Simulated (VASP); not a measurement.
# YZn (Fm-3m) in VASP: a series of runs

The runs below take YZn through relaxation of cell and atoms, with r2SCAN.

Everything below comes from runs of VASP 6.6.1. Logs are shortened: lines on timing, memory, paths and dates and some standing lists are left out, and cuts for length are marked.

## Step 1: The structure

It takes space group Fm-3m (No. 225, cubic). The conventional cell has a = 5.926 Å, b = 5.926 Å, c = 5.926 Å, α = 90.00°, β = 90.00°, γ = 90.00°. Y (site symmetry m-3m) is surrounded by 6 Zn at 2.96 Å. Zn (site symmetry m-3m) has 6 Y at 2.96 Å as nearest neighbours.

The cell comes from a database or a generator and needn't be the stable form of this composition.

## Step 2: Relaxation of cell and atoms, r2SCAN

The input, POSCAR:

```
YZn
1.0
    0.0000000000      2.9629870000      2.9629870000
    2.9629870000      0.0000000000      2.9629870000
    2.9629870000      2.9629870000      0.0000000000
Y Zn
1 1
Direct
    0.0000000000      0.0000000000      0.0000000000
    0.5000000000      0.5000000000      0.5000000000
```

The input, INCAR.step1:

```
  ALGO = Normal
  EDIFF = 1E-4
  ENCUT = 600
  GGA = PE
  ISMEAR = -1
  LASPH = T
  LCHARG = F
  LREAL = F
  LWAVE = T
  NELM = 60
  PREC = Accurate
  SIGMA = 0.1
```

The input, INCAR.step2:

```
  ALGO = Normal
  EDIFF = 1E-6
  EDIFFG = -0.01
  ENCUT = 600
  IBRION = 2
  ISIF = 3
  ISMEAR = -1
  ISTART = 1
  LASPH = T
  LCHARG = F
  LMIXTAU = T
  LREAL = F
  LWAVE = F
  METAGGA = R2SCAN
  NELM = 60
  NSW = 80
  PREC = Accurate
  SIGMA = 0.1
```

The input, KPOINTS:

```
k-points
0
Gamma
  7 7 7
```

Potentials or basis: VASP PAW PBE potentials, release 64 (Y_sv, Zn).

Run with:

```console
$ cat potpaw_PBE.64/Y_sv/POTCAR potpaw_PBE.64/Zn/POTCAR > POTCAR
$ cp INCAR.step1 INCAR
$ mpirun -np 1 vasp_std > vasp.out
$ cp INCAR.step2 INCAR
$ mpirun -np 1 vasp_std > vasp.out
```

OUTCAR:

```text
EDIFF = 1E-6
   EDIFFG = -0.01
   ENCUT = 600
   IBRION = 2
   ISIF = 3
   ISMEAR = -1
   ISTART = 1
   LASPH = T
   LREAL = F
   METAGGA = R2SCAN
   NELM = 60
   NSW = 80
   PREC = Accurate

 ion  position               nearest neighbor table
   1  0.000  0.000  0.000-   2 2.96   2 2.96   2 2.96   2 2.96   2 2.96   2 2.96
   2  0.500  0.500  0.500-   1 2.96   1 2.96   1 2.96   1 2.96   1 2.96   1 2.96

  LATTYP: Found a face centered cubic cell.
 ALAT       =     5.9259740000

  Lattice vectors:

 A1 = (   0.0000000000,   2.9629870000,   2.9629870000)
 A2 = (   2.9629870000,   0.0000000000,   2.9629870000)
 A3 = (   2.9629870000,   2.9629870000,   0.0000000000)

Analysis of symmetry for initial positions (statically):
=====================================================================
 Subroutine PRICEL returns:
 Original cell was already a primitive cell.

 Routine SETGRP: Setting up the symmetry group for a
 face centered cubic supercell.

 Subroutine GETGRP returns: Found 48 space group operations
 (whereof 48 operations were pure point group operations)
 out of a pool of 48 trial point group operations.

The static configuration has the point symmetry O_h .

Analysis of symmetry for dynamics (positions and initial velocities):
=====================================================================
 Subroutine PRICEL returns:
 Original cell was already a primitive cell.

 Routine SETGRP: Setting up the symmetry group for a
 face centered cubic supercell.

 Subroutine GETGRP returns: Found 48 space group operations
 (whereof 48 operations were pure point group operations)
 out of a pool of 48 trial point group operations.

The dynamic configuration has the point symmetry O_h .

 Subroutine INISYM returns: Found 48 space group operations
 (whereof 48 operations are pure point group operations),
 and found     1 'primitive' translations

----------------------------------------------------------------------------------------

                                     Primitive cell

  volume of cell :      52.0259

  direct lattice vectors                    reciprocal lattice vectors
     0.000000000  2.962987000  2.962987000    -0.168748631  0.168748631  0.168748631
     2.962987000  0.000000000  2.962987000     0.168748631 -0.168748631  0.168748631
     2.962987000  2.962987000  0.000000000     0.168748631  0.168748631 -0.168748631

  length of vectors
     4.190296401  4.190296401  4.190296401     0.292281203  0.292281203  0.292281203
[... 72 lines left out ...]
   LSORBIT =      F    spin-orbit coupling
   LASPH  =      T    aspherical Exc in radial PAW
   ENCUT  =  600.0 eV  44.10 Ry    6.64 a.u.   8.37  8.37  8.37*2*pi/ulx,y,z
   NELM   =     60;   NELMIN=  2; NELMDL=  0     # of ELM steps
   EDIFF  = 0.1E-05   stopping-criterion for ELM
   LREAL  =      F    real-space projection
   EDIFFG = -.1E-01   stopping-criterion for IOM
   NSW    =     80    number of steps for IOM
   IBRION =      2    ionic relax: 0-MD 1-quasi-New 2-CG
   NFREE  =      1    steps in history (QN), initial steepest desc. (CG)
   ISIF   =      3    stress and relaxation
   ISYM   =      2    0-nonsym 1-usesym 2-fastsym
   POTIM  = 0.5000    time-step for ionic-motion
   TEBEG  =    0.0;   TEEND  =   0.0 temperature during run
   PSTRESS=    0.0 pullay stress
   NELECT =      23.0000    total number of electrons
   NUPDOWN=      -1.0000    fix difference up-down
   EMIN   =  10.00;   EMAX   =-10.00  energy-range for DOS
   EFERMI =   0.00;   METHOD = LEGACY
   ISMEAR =    -1;   SIGMA  =   0.10  broadening in eV -4-tet -1-fermi 0-gaus
   EFERMI_NEDOS =   21; number of points for ismear=-14 and -15
   IALGO  =     38    algorithm
   IMIX   =      4    mixing-type and parameters
     AMIX     =   0.40;   BMIX     =  1.00
     AMIX_MAG =   1.60;   BMIX_MAG =  1.00
  volume/ion in A,a.u.               =      26.01       175.54
  Fermi-wavevector in a.u.,A,eV,Ry     =   1.247128  2.356730 21.161526  1.555328
  Thomas-Fermi vector in A             =   2.381274
   LORBIT       =      0    0 simple, 1 ext, 2 COOP (PROOUT), +10 PAW based schemes
   METAGGA = R2SCAN    functional components
   LHFCALC =     F    Hartree Fock is set to
   AEXX    =    0.0000 exact exchange contribution
   IVDW    =     0    specifies the selected vdW correction
   LEPSILON=     F    determine dielectric tensor
   LRPA    =     F    only Hartree local field effects (RPA)
 conjugate gradient relaxation of ions
 non-spin polarized calculation
  energy-cutoff  :      600.00
  volume of cell :       52.03
 maximum number of plane-waves:      1807
 NGX is ok and might be reduce to    36
   NGX = 17   NGY = 17   NGZ = 17

--------------------------------------- Ionic step        1  -------------------------------------------

 number of electron      23.0000004 magnetization

 Free energy of the ion-electron system (eV)
  ---------------------------------------------------
  ext. energy  EPLUGINS =         0.00000000
  ---------------------------------------------------
  free energy    TOTEN  =       -29.43455687 eV

  energy without entropy =      -29.36746642  energy(sigma->0) =      -29.40101165

------------------------ aborting loop because EDIFF is reached ----------------------------------------

  FORCE on cell =-STRESS in cart. coord.  units (eV):
  Direction    XX          YY          ZZ          XY          YZ          ZX
  --------------------------------------------------------------------------------------
  -------------------------------------------------------------------------------------
  Total       -0.2652430     -0.2652430     -0.2652430      0.0000000      0.0000000      0.0000000
  in kB       -8.1683666     -8.1683666     -8.1683666      0.0000000      0.0000000      0.0000000
  external PRESSURE =      -8.1683666 kB  Pullay stress =       0.0000000 kB
[... 59 lines left out ...]
--------------------------------------- Ionic step        3  -------------------------------------------

 number of electron      23.0000008 magnetization

 Free energy of the ion-electron system (eV)
  ---------------------------------------------------
  ext. energy  EPLUGINS =         0.00000000
  ---------------------------------------------------
  free energy    TOTEN  =       -29.43664706 eV

  energy without entropy =      -29.36991972  energy(sigma->0) =      -29.40328339

 E-fermi :   2.4406     XC(G=0): -10.5522

 val. band max:        2.4281243837   @ k =   0.4286   0.2857   0.0000
 cond. band min:       2.4783309655   @ k =   0.4286   0.1429   0.0000
 fundamental gap:      0.0502065818
 Fermi energy:         2.4406042379

 k-point     1 :       0.0000    0.0000    0.0000
  band No.  band energies     occupation
      1     -41.9935      2.00000
      2     -21.2468      2.00000
      3     -21.2468      2.00000
      4     -21.2468      2.00000
      5      -5.1599      2.00000
      6      -5.1599      2.00000
      7      -5.0794      2.00000
      8      -5.0794      2.00000
      9      -5.0794      2.00000
     10      -4.4804      2.00000
     11       4.3025      0.00000
     12       4.3025      0.00000
     13       4.3025      0.00000
     14       5.3776      0.00000
[... 370 lines left out ...]
  FREE ENERGIE OF THE ION-ELECTRON SYSTEM (eV)
  ---------------------------------------------------
  free  energy   TOTEN  =       -29.4366470606 eV

  energy  without entropy=      -29.3699197218  energy(sigma->0) =      -29.40328339

 reached required accuracy - stopping structural energy minimisation
```

Run time: 1.9 min. Hardware: 1 thread of Intel Xeon 6975P-C (Granite Rapids), shared host; peak memory 0.25 GiB.

What came out:

| Quantity | Value |
| --- | --- |
| Free energy | -29.4366 eV |
| Relaxed volume | 25.62 Å³/atom |
| Relaxed cell | a = 4.169 Å, b = 4.169 Å, c = 4.169 Å, α = 60.00°, β = 60.00°, γ = 60.00° |
| Space group after relaxing (to 0.05 Å) | Fm-3m (No. 225) |
| Energy gained by relaxing | 1.0 meV/atom |
| Ionic steps | 3 |
| Pressure after relaxing | 0.0 GPa |
| Band gap on the k mesh | none (metal or under the smearing width) |

Step by step:
```tsv
step	energy change (eV)	largest force (eV/Å)	pressure (GPa)	volume (Å³)
1	0.0000	0.0000	-0.82	52.03
2	-0.0020	0.0000	0.25	51.03
3	-0.0021	0.0000	0.01	51.24
```

Final structure:
```xyz
2
Lattice="0.0000 2.9479 2.9479 2.9479 0.0000 2.9479 2.9479 2.9479 0.0000" Properties=species:S:1:pos:R:3 pbc="T T T"
Y     0.0000    0.0000    0.0000
Zn    2.9479    2.9479    2.9479
```

Levels at points of the mesh, in eV from the Fermi level:
```tsv
k point	band 8	band 9	band 10	band 11	band 12	band 13	band 14	band 15
(0.00, 0.00, 0.00)	-7.52	-7.52	-6.92	1.86	1.86	1.86	2.94	2.94
```

Caveat: the PAW data sets were made with another functional, which shifts forces and pressure a little.

## Step 3: Relaxation of cell and atoms, r2SCAN, target pressure 10 GPa, at which the enthalpy is minimised

POSCAR is that of step 2.

The input, INCAR.step1:

```
PREC     = Accurate       # precision mode
ENCUT    = 600            # plane-wave cutoff, eV
ISMEAR   = -1             # smearing method
SIGMA    = 0.1            # smearing width, eV
LREAL    = False          # projectors in reciprocal space
LASPH    = True           # aspherical terms in the spheres
NELM     = 100            # most SCF steps
GGA      = PE             # functional
ALGO     = Normal         # electronic algorithm
EDIFF    = 1E-4           # SCF threshold, eV
LWAVE    = True           # write WAVECAR
LCHARG   = False          # write CHGCAR
```

The input, INCAR.step2:

```
PREC     = Accurate       # precision mode
ENCUT    = 600            # plane-wave cutoff, eV
EDIFF    = 1E-6           # SCF threshold, eV
ISMEAR   = -1             # smearing method
SIGMA    = 0.1            # smearing width, eV
LREAL    = False          # projectors in reciprocal space
LASPH    = True           # aspherical terms in the spheres
NELM     = 100            # most SCF steps
ALGO     = Normal         # electronic algorithm
ISIF     = 3              # what is computed and relaxed
LWAVE    = False          # write WAVECAR
LCHARG   = False          # write CHGCAR
METAGGA  = R2SCAN         # meta-GGA
LMIXTAU  = True         
IBRION   = 2              # ionic algorithm
NSW      = 80             # ionic steps
EDIFFG   = -0.01          # ionic threshold
PSTRESS  = 100.0        
ISTART   = 1
```

The input, KPOINTS:

```
regular mesh
0
Gamma
  7 7 7
```

Potentials or basis: VASP PAW PBE potentials, release 64 (Y_sv, Zn).

Run with:

```console
$ cat potpaw_PBE.64/Y_sv/POTCAR potpaw_PBE.64/Zn/POTCAR > POTCAR
$ cp INCAR.step1 INCAR
$ mpirun -np 1 vasp_std > vasp.out
$ cp INCAR.step2 INCAR
$ mpirun -np 1 vasp_std > vasp.out
```

Run time: 3.8 min. Hardware: 1 thread of Intel Xeon 6975P-C (Granite Rapids), shared host; peak memory 0.26 GiB.

Results (log left out):

```
Free energy                                            : -29.2556 eV
Relaxed volume                                         : 22.38 Å³/atom
Relaxed cell                                           : a = 3.985 Å, b = 3.985 Å, c = 3.985 Å, α = 60.00°, β = 60.00°, γ = 60.00°
Space group after relaxing (to 0.05 Å)                 : Fm-3m (No. 225)
Energy change on relaxing (the enthalpy is what falls) : +89.5 meV/atom
Ionic steps                                            : 6
Pressure after relaxing                                : 10.0 GPa
Band gap on the k mesh                                 : none (metal or under the smearing width)
```

Step by step:
| step | energy change (eV) | largest force (eV/Å) | pressure (GPa) | volume (Å³) |
| --- | --- | --- | --- | --- |
| 1 | 0.0000 | 0.0000 | -0.82 | 52.03 |
| 2 | 0.6683 | 0.0000 | 23.35 | 39.89 |
| 3 | 0.1728 | 0.0000 | 9.86 | 44.86 |
| 4 | 0.1813 | 0.0000 | 10.12 | 44.72 |
| 5 | 0.1753 | 0.0000 | 9.91 | 44.82 |
| 6 | 0.1790 | 0.0000 | 10.02 | 44.76 |

Final structure:
```cif
data_structure
_symmetry_space_group_name_H-M 'P 1'
_symmetry_Int_Tables_number 1
_cell_length_a 3.9853
_cell_length_b 3.9853
_cell_length_c 3.9853
_cell_angle_alpha 60.000
_cell_angle_beta 60.000
_cell_angle_gamma 60.000
_cell_volume 44.76
loop_
_atom_site_label
_atom_site_type_symbol
_atom_site_fract_x
_atom_site_fract_y
_atom_site_fract_z
_atom_site_occupancy
Y1 Y 0.00000 0.00000 0.00000 1
Zn1 Zn 0.50000 0.50000 0.50000 1
```

Levels at points of the mesh, in eV from the Fermi level:
```
           k point  band 9  band 10  band 11  band 12  band 13  band 14
(0.00, 0.00, 0.00)   -7.75    -7.30     2.07     2.07     2.07     3.40
```

Caveat: the cell is relaxed towards a set pressure, so the enthalpy falls and the energy may rise; the PAW data sets were made with another functional, which shifts forces and pressure a little.

(Continued in part 2 of 3.)
